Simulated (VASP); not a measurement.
# CeTe (Fm-3m) in VASP: electric field gradients with r2SCAN

Aim: the electric field gradients of CeTe with r2SCAN.

Everything below comes from runs of VASP 6.6.1. Logs are shortened: lines on timing, memory, paths and dates and some standing lists are left out, and cuts for length are marked.

**1. The cell of the first run**

Symmetry: Fm-3m, No. 225, cubic system. Conventional cell: a = 6.296 Å, b = 6.296 Å, c = 6.296 Å, α = 90.00°, β = 90.00°, γ = 90.00°. Within 4.1 Å of Ce (site symmetry m-3m) lie 6 Te at 3.15 Å. Within 4.1 Å of Te (site symmetry m-3m) lie 6 Ce at 3.15 Å.

**2. Electric field gradients, r2SCAN, collinear spin, ferromagnetic start (31.20 Å³/atom)**

The input, POSCAR:

```
CeTe
1.0
    0.0000000000      3.1480823403      3.1480823403
    3.1480823403      0.0000000000      3.1480823403
    3.1480823403      3.1480823403      0.0000000000
Ce Te
1 1
Direct
    0.0000000000      0.0000000000      0.0000000000
    0.5000000000      0.5000000000      0.5000000000
```

The input, INCAR.step1:

```
PREC = Accurate
ENCUT = 520
ISMEAR = -1
SIGMA = 0.08
LREAL = False
LASPH = True
NELM = 150
ISPIN = 2
MAGMOM = 1 0
LMAXMIX = 6
NBANDS = 20
GGA = PE
ALGO = Normal
EDIFF = 1E-4
LWAVE = True
LCHARG = False
```

The input, INCAR.step2:

```
PREC = Accurate
ENCUT = 520
EDIFF = 1E-8
ISMEAR = -1
SIGMA = 0.08
LREAL = False
LASPH = True
NELM = 150
ALGO = Normal
ISIF = 2
LWAVE = False
LCHARG = False
ISPIN = 2
MAGMOM = 1 0
LORBIT = 11
LMAXMIX = 6
METAGGA = R2SCAN
LMIXTAU = True
LEFG = True
NBANDS = 20
ISTART = 1
```

The input, KPOINTS:

```
regular mesh
0
Gamma
  11 11 11
```

Potentials or basis: VASP PAW PBE potentials, release 64 (Ce, Te).

Started as:

```sh
$ cat potpaw_PBE.64/Ce/POTCAR potpaw_PBE.64/Te/POTCAR > POTCAR
$ cp INCAR.step1 INCAR
$ mpirun -np 1 vasp_std > vasp.out
$ cp INCAR.step2 INCAR
$ mpirun -np 1 vasp_std > vasp.out
```

OUTCAR:

```text
PREC = Accurate
   ENCUT = 520
   EDIFF = 1E-8
   ISMEAR = -1
   LREAL = False
   LASPH = True
   NELM = 150
   ISIF = 2
   ISPIN = 2
   LORBIT = 11
   METAGGA = R2SCAN
   ISTART = 1

 ion  position               nearest neighbor table
   1  0.000  0.000  0.000-   2 3.15   2 3.15   2 3.15   2 3.15   2 3.15   2 3.15
   2  0.500  0.500  0.500-   1 3.15   1 3.15   1 3.15   1 3.15   1 3.15   1 3.15

  LATTYP: Found a face centered cubic cell.
 ALAT       =     6.2961646806

  Lattice vectors:

 A1 = (   0.0000000000,   3.1480823403,   3.1480823403)
 A2 = (   3.1480823403,   0.0000000000,   3.1480823403)
 A3 = (   3.1480823403,   3.1480823403,   0.0000000000)

Analysis of symmetry for initial positions (statically):
=====================================================================
 Subroutine PRICEL returns:
 Original cell was already a primitive cell.

 Routine SETGRP: Setting up the symmetry group for a
 face centered cubic supercell.

 Subroutine GETGRP returns: Found 48 space group operations
 (whereof 48 operations were pure point group operations)
 out of a pool of 48 trial point group operations.

The static configuration has the point symmetry O_h .

Analysis of symmetry for dynamics (positions and initial velocities):
=====================================================================
 Subroutine PRICEL returns:
 Original cell was already a primitive cell.

 Routine SETGRP: Setting up the symmetry group for a
 face centered cubic supercell.

 Subroutine GETGRP returns: Found 48 space group operations
 (whereof 48 operations were pure point group operations)
 out of a pool of 48 trial point group operations.

The dynamic configuration has the point symmetry O_h .

Analysis of structural, dynamic, and magnetic symmetry:
=====================================================================
 Subroutine PRICEL returns:
 Original cell was already a primitive cell.

 Routine SETGRP: Setting up the symmetry group for a
 face centered cubic supercell.
[... 166 lines left out ...]
      3     -10.5451      1.00000
      4     -10.5451      1.00000
      5      -4.8623      1.00000
      6       5.6569      1.00000
[... 541 lines left out ...]
     19      10.5768      0.00000
     20      13.1216      0.00000

 [... further k-points ...]

 spin component 2

 k-point     1 :       0.0000    0.0000    0.0000
  band No.  band energies     occupation
      1     -27.5412      1.00000
      2     -10.0437      1.00000
      3     -10.0437      1.00000
      4     -10.0437      1.00000
      5      -4.8422      1.00000
      6       5.6932      1.00000
[... 541 lines left out ...]
     19      10.9751      0.00000
     20      13.3583      0.00000

 [... further k-points ...]

------------------------ aborting loop because EDIFF is reached ----------------------------------------

  FORCE on cell =-STRESS in cart. coord.  units (eV):
  Direction    XX          YY          ZZ          XY          YZ          ZX
  --------------------------------------------------------------------------------------
  -------------------------------------------------------------------------------------
  Total        1.3689944      1.3689944      1.3689944     -0.0000000      0.0000000      0.0000000
  in kB       35.1515115     35.1515115     35.1515115     -0.0000000      0.0000000      0.0000000
  external PRESSURE =      35.1515115 kB  Pullay stress =       0.0000000 kB

 VOLUME and BASIS-vectors are now :
 -----------------------------------------------------------------------------
  energy-cutoff  :      520.00
  volume of cell :       62.40
      direct lattice vectors                 reciprocal lattice vectors
     0.000000000  3.148082340  3.148082340    -0.158826849  0.158826849  0.158826849
     3.148082340  0.000000000  3.148082340     0.158826849 -0.158826849  0.158826849
     3.148082340  3.148082340  0.000000000     0.158826849  0.158826849 -0.158826849

 POSITION                                       TOTAL-FORCE (eV/Angst)
 -----------------------------------------------------------------------------------
      0.00000      0.00000      0.00000         0.000000      0.000000      0.000000
      3.14808      3.14808      3.14808        -0.000000      0.000000     -0.000000
 -----------------------------------------------------------------------------------
    total drift:                                0.000000      0.000000      0.000000

  FREE ENERGIE OF THE ION-ELECTRON SYSTEM (eV)
  ---------------------------------------------------
  free  energy   TOTEN  =       -59.5197409399 eV

  energy  without entropy=      -59.3974075902  energy(sigma->0) =      -59.45857427

 Electric field gradients (V/A^2)
---------------------------------------------------------------------
 ion       V_xx      V_yy      V_zz      V_xy      V_xz      V_yz
---------------------------------------------------------------------
   1      -0.000     0.000    -0.000     0.000     0.000     0.000
   2       0.000     0.000    -0.000     0.000     0.000     0.000
---------------------------------------------------------------------

 Electric field gradients after diagonalization (V/A^2)
 (convention: |V_zz| > |V_xx| > |V_yy|)
----------------------------------------------------------------------
 ion       V_xx      V_yy      V_zz     asymmetry (V_yy - V_xx)/ V_zz
----------------------------------------------------------------------
   1      -0.000    -0.000     0.000       0.000
   2      -0.000    -0.000     0.000       0.000
----------------------------------------------------------------------

           NMR quadrupolar parameters

 Cq : quadrupolar parameter    Cq=e*Q*V_zz/h
 eta: asymmetry parameters     (V_yy - V_xx)/ V_zz
 Q  : nuclear electric quadrupole moment in mb (millibarn)
----------------------------------------------------------------------
 ion       Cq(MHz)       eta       Q (mb)
----------------------------------------------------------------------
   1       0.000       0.000       1.000
   2       0.000       0.000       1.000
----------------------------------------------------------------------

 total charge

# of ion       s       p       d       f       tot
--------------------------------------------------
    1        2.101   5.723   0.735   1.195   9.755
    2        1.348   2.201   0.044   0.000   3.593
--------------------------------------------------
tot          3.450   7.924   0.779   1.195  13.348

 magnetization (x)

# of ion       s       p       d       f       tot
--------------------------------------------------
    1        0.001  -0.013   0.089   1.054   1.130
    2       -0.004  -0.031   0.010   0.000  -0.024
--------------------------------------------------
tot         -0.003  -0.044   0.099   1.054   1.106
```

OSZICAR.step1:

```text
N       E                     dE             d eps       ncg     rms          rms(c)
DAV:   1     0.139451299819E+03    0.13945E+03   -0.67932E+03  4496   0.926E+02
DAV:   2     0.800625561872E+01   -0.13145E+03   -0.11394E+03  5312   0.176E+02
DAV:   3    -0.112521696744E+02   -0.19258E+02   -0.18776E+02  5168   0.809E+01
DAV:   4    -0.118048015191E+02   -0.55263E+00   -0.54872E+00  6160   0.129E+01
DAV:   5    -0.118455004367E+02   -0.40699E-01   -0.40637E-01  7540   0.270E+00    0.673E+00
DAV:   6    -0.119486162299E+02   -0.10312E+00   -0.96024E-01  5724   0.507E+00    0.629E+00
DAV:   7    -0.118840241298E+02    0.64592E-01   -0.53967E-01  5580   0.349E+00    0.291E+00
DAV:   8    -0.118798420072E+02    0.41821E-02   -0.14631E-01  5564   0.201E+00    0.173E+00
DAV:   9    -0.118799186069E+02   -0.76600E-04   -0.31009E-02  5812   0.976E-01    0.450E-01
DAV:  10    -0.118798654281E+02    0.53179E-04   -0.31807E-03  8056   0.248E-01    0.106E-01
DAV:  11    -0.118799039613E+02   -0.38533E-04   -0.53178E-04  4516   0.104E-01
   1 F= -.11879904E+02 E0= -.11796584E+02  d E =-.166639E+00  mag=     1.0549
```

Run time: 7.2 min. Hardware: 1 thread of Intel Xeon 6975P-C (Granite Rapids), shared host; peak memory 0.35 GiB.

What came out:

```yaml
Free_energy: -59.5197 eV
Pressure: 3.5 GPa
Net_moment: 1.30 μB per cell
Site_moments: Ce +1.13; Te -0.02 μB
Largest_electric_field_gradient_by_atom: under 0.05 V/Å² on every atom
Valence_electrons_inside_the_program's_atomic_spheres: Ce 9.76; Te 3.59
```

Levels at points of the mesh, in eV from the Fermi level:
Spin up:
| k point | band 7 | band 8 | band 9 | band 10 | band 11 | band 12 | band 13 | band 14 |
| --- | --- | --- | --- | --- | --- | --- | --- | --- |
| (0.00, 0.00, 0.00) | -2.58 | -2.58 | -0.11 | -0.11 | -0.11 | 0.18 | 0.18 | 0.18 |
Spin down:
| k point | band 5 | band 6 | band 7 | band 8 | band 9 | band 10 | band 11 | band 12 |
| --- | --- | --- | --- | --- | --- | --- | --- | --- |
| (0.00, 0.00, 0.00) | -13.08 | -2.54 | -2.54 | -2.54 | 0.28 | 0.28 | 0.28 | 0.92 |

Caveat: the magnetic or orbital state may not be the lowest; the cell stands under pressure; the PAW data sets were made with another functional, which shifts forces and pressure a little; spin-orbit coupling is left out, which moves the levels of the heavy elements; semilocal functionals describe open f shells poorly, which spoils levels, moments and volumes.
